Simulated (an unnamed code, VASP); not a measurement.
# Cs2InAgCl6: VASP beside the unnamed code, part 3 of 3

Aim: how closely do two programs agree when they are given the same cell, functional and k mesh? The cell is taken from a series of VASP runs on this material, whose earlier steps may have relaxed, scaled or displaced it; both programs get it as it stands.

VASP 6.6.1 and the unnamed code.

So far. Step 3 (VASP: band structure, r2SCAN): The run ends at a pressure of 0.18 GPa, with forces up to 0.12 eV/Å. Step 5 (VASP: band structure, r2SCAN, DFT+U): The run ends at a pressure of 0.11 GPa, with forces up to 0.14 eV/Å.

### 9. VASP: band structure, r2SCAN, spin-orbit coupling

Level of this step: r2SCAN, spin-orbit coupling; plane waves and PAW (Cs_sv, In_d, Ag, Cl) (VASP).

The same cell, functional, mesh and smearing now go to VASP, with its own data sets and cutoff.

File INCAR:

```
SYSTEM = Cs2InAgCl6
PREC = Accurate
ENCUT = 350
EDIFF = 1E-06
NELM = 100
ISMEAR = 0
SIGMA = 0.03
LREAL = .FALSE.
ALGO = Normal
METAGGA = R2SCAN
LASPH = .TRUE.
LNONCOLLINEAR = .TRUE.
MAGMOM = 0 0 0 0 0 0 0 0 0 0 0 0 0 0 0 0 0 0 0 0 0 0 0 0 0 0 0 0 0 0
NBANDS = 104
GGA_COMPAT = .FALSE.
LSORBIT = .TRUE.
LMAXMIX = 4
LORBIT = 11
LWAVE = .FALSE.
LCHARG = .FALSE.
KPAR = 8
NCORE = 2
```

File POSCAR:

```
Cs2InAgCl6
1.0
    0.0000000000      5.2345000000      5.2345000000
    5.2345000000      0.0000000000      5.2345000000
    5.2345000000      5.2345000000      0.0000000000
Cs In Ag Cl
2 1 1 6
Direct
    0.7500000000      0.7500000000      0.7500000000
    0.2500000000      0.2500000000      0.2500000000
    0.0000000000      0.0000000000      0.0000000000
    0.5000000000      0.5000000000      0.5000000000
    0.7569838055      0.7569838055      0.2430161945
    0.2430161945      0.2430161945      0.7569838055
    0.7569838055      0.2430161945      0.7569838055
    0.2430161945      0.7569838055      0.7569838055
    0.2430161945      0.7569838055      0.2430161945
    0.7569838055      0.2430161945      0.2430161945
```

File KPOINTS:

```
Automatic mesh
0
Gamma
4 4 4
0 0 0
```

File KPOINTS_OPT:

```
Line mode
8
Line-mode
Reciprocal
  0.00000000   0.00000000   0.00000000 GAMMA
  0.50000000   0.00000000   0.50000000 X

  0.50000000   0.00000000   0.50000000 X
  0.50000000   0.25000000   0.75000000 W

  0.50000000   0.25000000   0.75000000 W
  0.37500000   0.37500000   0.75000000 K

  0.37500000   0.37500000   0.75000000 K
  0.00000000   0.00000000   0.00000000 GAMMA

  0.00000000   0.00000000   0.00000000 GAMMA
  0.50000000   0.50000000   0.50000000 L

  0.50000000   0.50000000   0.50000000 L
  0.62500000   0.25000000   0.62500000 U

  0.62500000   0.25000000   0.62500000 U
  0.50000000   0.25000000   0.75000000 W

  0.50000000   0.25000000   0.75000000 W
  0.50000000   0.50000000   0.50000000 L

  0.50000000   0.50000000   0.50000000 L
  0.37500000   0.37500000   0.75000000 K

  0.62500000   0.25000000   0.62500000 U
  0.50000000   0.00000000   0.50000000 X
```

PAW data sets: Cs_sv, In_d, Ag and Cl (PBE family, release 64).

On the command line:

```bash
mpirun -np 16 vasp_ncl
```

Numbers of over 12 decimals in the logs are rounded to 6 here.

What it wrote:

```text
[... set-up lines as in an earlier step ...]
 entering main loop
       N       E                     dE             d eps       ncg     rms          rms(c)
DAV:   1     0.514274378169E+03    0.51427E+03   -0.29949E+04  1664   0.113E+03
DAV:   2    -0.785808699904E+02   -0.59286E+03   -0.56727E+03  1952   0.293E+02
DAV:   3    -0.164062823363E+03   -0.85482E+02   -0.84587E+02  2088   0.138E+02
DAV:   4    -0.168179903619E+03   -0.41171E+01   -0.40916E+01  2072   0.340E+01
[...]
DAV:  13    -0.147221934416E+03   -0.50037E-04   -0.88157E-05  2152   0.485E-02    0.406E-02
DAV:  14    -0.147221940882E+03   -0.64662E-05   -0.23888E-05  1976   0.360E-02    0.103E-02
DAV:  15    -0.147221940324E+03    0.55832E-06   -0.19751E-06  1736   0.708E-03
   1 F= -.14722194E+03 E0= -.14722194E+03  d E =-.317597E-22  mag=    -0.0000    -0.0000    -0.0000
 Start KPOINTS_OPT (optional k-point list driver)
k-point batch [1-8\80]
       N       E                     dE             ncg
DAV:   1     0.160220757982E+04   -0.30375E+04     1664
DAV:   2    -0.321824899140E+04   -0.48205E+04     1944
DAV:   3    -0.387392780632E+04   -0.65568E+03     1960
DAV:   4    -0.390678992686E+04   -0.32862E+02     2048
DAV:   5    -0.390849535274E+04   -0.17054E+01     2496
DAV:   6    -0.390853271842E+04   -0.37366E-01     2576
DAV:   7    -0.390853354699E+04   -0.82857E-03     2584
DAV:   8    -0.390853357039E+04   -0.23400E-04     2456
DAV:   9    -0.390853357130E+04   -0.90976E-06     1784
[...]
k-point batch [73-80\80]
       N       E                     dE             ncg
DAV:   1     0.165139250760E+04   -0.88518E+04     1680
DAV:   2    -0.324975236531E+04   -0.49011E+04     1952
DAV:   3    -0.389963766545E+04   -0.64989E+03     1968
DAV:   4    -0.393139271704E+04   -0.31755E+02     2152
DAV:   5    -0.393285336891E+04   -0.14607E+01     2496
DAV:   6    -0.393288891550E+04   -0.35547E-01     2600
DAV:   7    -0.393288955825E+04   -0.64275E-03     2536
DAV:   8    -0.393288958067E+04   -0.22420E-04     2392
DAV:   9    -0.393288958142E+04   -0.75309E-06     1752
```

Hardware: 16 MPI ranks of AMD EPYC 7R43 (Zen 3), shared host.

From OUTCAR (step 9):

```text
  Total        0.3129509      0.3129509      0.3129509     -0.0000000     -0.0000000     -0.0000000
  in kB        1.7479590      1.7479590      1.7479590     -0.0000000     -0.0000000     -0.0000000
  external PRESSURE =       1.7479590 kB  Pullay stress =       0.0000000 kB

 POSITION                                       TOTAL-FORCE (eV/Angst)
 -----------------------------------------------------------------------------------
      7.85175      7.85175      7.85175         0.000000      0.000000      0.000000
      2.61725      2.61725      2.61725        -0.000000      0.000000     -0.000000
      0.00000      0.00000      0.00000         0.000000      0.000000      0.000000
      5.23450      5.23450      5.23450        -0.000000     -0.000000     -0.000000
      5.23450      5.23450      7.92486         0.000000      0.000000      0.114572
      5.23450      5.23450      2.54414         0.000000      0.000000     -0.114572
      5.23450      7.92486      5.23450         0.000000      0.114572      0.000000
      7.92486      5.23450      5.23450         0.114572      0.000000      0.000000
      5.23450      2.54414      5.23450         0.000000     -0.114572      0.000000
      2.54414      5.23450      5.23450        -0.114572      0.000000      0.000000
 -----------------------------------------------------------------------------------
    total drift:                               -0.000000     -0.000000     -0.000000

  FREE ENERGIE OF THE ION-ELECTRON SYSTEM (eV)
  ---------------------------------------------------
  free  energy   TOTEN  =      -147.2219403236 eV

  energy  without entropy=     -147.2219403236  energy(sigma->0) =     -147.22194032

 magnetization (x)
# of ion       s       p       d       tot
------------------------------------------
    1       -0.000  -0.000   0.000  -0.000
    2       -0.000  -0.000   0.000  -0.000
    3       -0.000   0.000   0.000  -0.000
    4       -0.000   0.000   0.000  -0.000
    5        0.000   0.000   0.000   0.000
    6        0.000   0.000   0.000   0.000
    7       -0.000   0.000   0.000  -0.000
    8       -0.000   0.000   0.000  -0.000
    9       -0.000   0.000   0.000  -0.000
   10       -0.000   0.000   0.000  -0.000
--------------------------------------------------
tot         -0.000   0.000   0.000   0.000

 magnetization (y)
# of ion       s       p       d       tot
------------------------------------------
    1        0.000   0.000   0.000   0.000
    2       -0.000   0.000   0.000  -0.000
    3        0.000  -0.000   0.000   0.000
    4        0.000   0.000   0.000   0.000
    5       -0.000   0.000   0.000  -0.000
    6       -0.000   0.000   0.000  -0.000
    7       -0.000   0.000   0.000  -0.000
    8        0.000   0.000   0.000   0.000
    9        0.000   0.000   0.000   0.000
   10        0.000   0.000   0.000   0.000
--------------------------------------------------
tot         -0.000   0.000   0.000   0.000

 magnetization (z)
# of ion       s       p       d       tot
------------------------------------------
    1       -0.000   0.000   0.000  -0.000
    2       -0.000   0.000   0.000  -0.000
    3       -0.000  -0.000   0.000  -0.000
    4       -0.000   0.000   0.000  -0.000
    5        0.000   0.000   0.000   0.000
    6        0.000   0.000   0.000   0.000
    7        0.000   0.000   0.000   0.000
    8       -0.000   0.000   0.000  -0.000
    9        0.000   0.000   0.000   0.000
   10       -0.000   0.000   0.000  -0.000
--------------------------------------------------
tot          0.000   0.000   0.000   0.000

[... 1 part as in an earlier step ...]

[... 2 further parts left out ...]
[key lines of the parts left out:]
E-fermi :   1.3724
```

The run ends at a pressure of 0.17 GPa, with forces up to 0.11 eV/Å.

### 10. Comparison

What differs besides the data sets and the points named for the pairs above, as far as they apply: spin-orbit coupling enters by fully relativistic files in the unnamed code and inside the spheres in VASP; the data sets hold 92 valence electrons in the unnamed code (fully relativistic PAW (standard-fr) files) and 84 in VASP. Total energies have different zeros and are not compared.

Both answers:

| quantity | unnamed code | VASP | difference |
| --- | --- | --- | --- |
| pressure (GPa) | 0.27 | 0.17 | +0.09 |
| gap over the path points (eV) | 1.473 | 1.437 | +0.036 |

Forces (eV/Å; atoms numbered as in POSCAR):

| atom | unnamed code x, y, z | VASP x, y, z |
| --- | --- | --- |
| Cs1 | 0.000, 0.000, 0.000 | 0.000, 0.000, 0.000 |
| Cs2 | 0.000, 0.000, 0.000 | 0.000, 0.000, 0.000 |
| In3 | 0.000, 0.000, 0.000 | 0.000, 0.000, 0.000 |
| Ag4 | 0.000, 0.000, 0.000 | 0.000, 0.000, 0.000 |
| Cl5 | 0.000, 0.000, 0.129 | 0.000, 0.000, 0.115 |
| Cl6 | 0.000, 0.000, -0.129 | 0.000, 0.000, -0.115 |
| Cl7 | 0.000, 0.129, 0.000 | 0.000, 0.115, 0.000 |
| Cl8 | 0.129, 0.000, 0.000 | 0.115, 0.000, 0.000 |
| Cl9 | 0.000, -0.129, 0.000 | 0.000, -0.115, 0.000 |
| Cl10 | -0.129, 0.000, 0.000 | -0.115, 0.000, 0.000 |

Levels at points of the path, from each program's valence-band top (eV; 8 filled, then empty):

| k (reciprocal lattice) | unnamed code | VASP |
| --- | --- | --- |
| 0.000 0.000 0.000 | -1.12 -1.12 -1.12 -1.12 0.00 0.00 0.00 0.00 1.47 1.47 5.57 5.57 5.77 5.77 | -1.15 -1.15 -1.15 -1.15 0.00 0.00 0.00 0.00 1.44 1.44 5.56 5.56 5.73 5.73 |
| 0.143 0.000 0.143 | -1.18 -1.18 -1.13 -1.13 -0.30 -0.30 0.00 0.00 1.84 1.84 5.75 5.75 5.93 5.93 | -1.20 -1.20 -1.17 -1.17 -0.30 -0.30 0.00 0.00 1.80 1.80 5.73 5.73 5.91 5.91 |
| 0.357 0.000 0.357 | -1.15 -1.15 -1.07 -1.07 -1.04 -1.04 0.00 0.00 3.27 3.27 6.15 6.15 6.59 6.59 | -1.19 -1.19 -1.07 -1.07 -1.04 -1.04 0.00 0.00 3.24 3.24 6.12 6.12 6.59 6.59 |
| 0.500 0.000 0.500 | -1.16 -1.16 -1.09 -1.09 -1.00 -1.00 0.00 0.00 3.84 3.84 6.34 6.34 6.83 6.83 | -1.19 -1.19 -1.10 -1.10 -1.00 -1.00 0.00 0.00 3.81 3.81 6.30 6.30 6.83 6.83 |
| 0.500 0.071 0.571 | -1.18 -1.18 -1.09 -1.09 -1.01 -1.01 -0.05 -0.05 3.85 3.85 6.04 6.04 6.96 6.96 | -1.21 -1.21 -1.09 -1.09 -1.01 -1.01 -0.05 -0.05 3.82 3.82 6.00 6.00 6.97 6.97 |
| 0.500 0.179 0.679 | -1.23 -1.23 -1.03 -1.03 -0.96 -0.96 -0.28 -0.28 3.88 3.88 5.53 5.53 7.15 7.15 | -1.25 -1.25 -1.04 -1.04 -0.96 -0.96 -0.28 -0.28 3.86 3.86 5.50 5.50 7.15 7.15 |
| 0.500 0.250 0.750 | -1.24 -1.24 -1.04 -1.04 -0.84 -0.84 -0.40 -0.40 3.89 3.89 5.42 5.42 7.25 7.25 | -1.26 -1.26 -1.04 -1.04 -0.84 -0.84 -0.40 -0.40 3.87 3.87 5.39 5.39 7.24 7.24 |
| 0.446 0.304 0.750 | -1.24 -1.24 -1.04 -1.04 -0.90 -0.90 -0.34 -0.34 3.86 3.86 5.41 5.41 7.26 7.26 | -1.25 -1.25 -1.04 -1.04 -0.90 -0.90 -0.34 -0.34 3.84 3.84 5.37 5.37 7.24 7.24 |
| 0.411 0.339 0.750 | -1.24 -1.24 -1.04 -1.04 -0.96 -0.96 -0.28 -0.28 3.83 3.83 5.38 5.38 7.23 7.23 | -1.26 -1.26 -1.04 -1.04 -0.96 -0.96 -0.28 -0.28 3.81 3.81 5.34 5.34 7.20 7.20 |
| 0.375 0.375 0.750 | -1.24 -1.24 -1.04 -1.04 -0.97 -0.97 -0.26 -0.26 3.82 3.82 5.37 5.37 7.21 7.21 | -1.26 -1.26 -1.04 -1.04 -0.97 -0.97 -0.26 -0.26 3.80 3.80 5.33 5.33 7.17 7.17 |

The forces differ by 6.6 meV/Å r.m.s., which is 13.0 % of the r.m.s. force of 0.05 eV/Å (both taken over all components). Among the levels compared at these points, filled levels agree within 35 meV and empty ones within 41 meV.

### 11. Results

* difference in gap over the path points (band structure, r2SCAN): 0.035 eV
* r.m.s. force difference (band structure, r2SCAN): 6.3 meV/Å
* difference in gap over the path points (band structure, r2SCAN, DFT+U): 0.052 eV
* r.m.s. force difference (band structure, r2SCAN, DFT+U): 28 meV/Å
* difference in gap over the path points (band structure, r2SCAN, spin-orbit coupling): 0.036 eV
* r.m.s. force difference (band structure, r2SCAN, spin-orbit coupling): 6.6 meV/Å

**Reading.** The r.m.s. force difference is 28 meV/Å (band structure, r2SCAN, DFT+U). 1 further run of this series is not shown here. How closely two codes agree says nothing of how well the functional describes the real material.

[Lines on the potential files, build, host, timing and source positions are cut from VASP's logs without a mark.]

[Logs are printed without paths, hosts, clocks, repeated set-up lines and the standing remarks that a program may print on its own settings, such as how far it seeks lower states.]

[Hosts, paths, dates, database ids (printed as entryN), source tags and the programs' standing remarks are cut or masked in the printed files.]
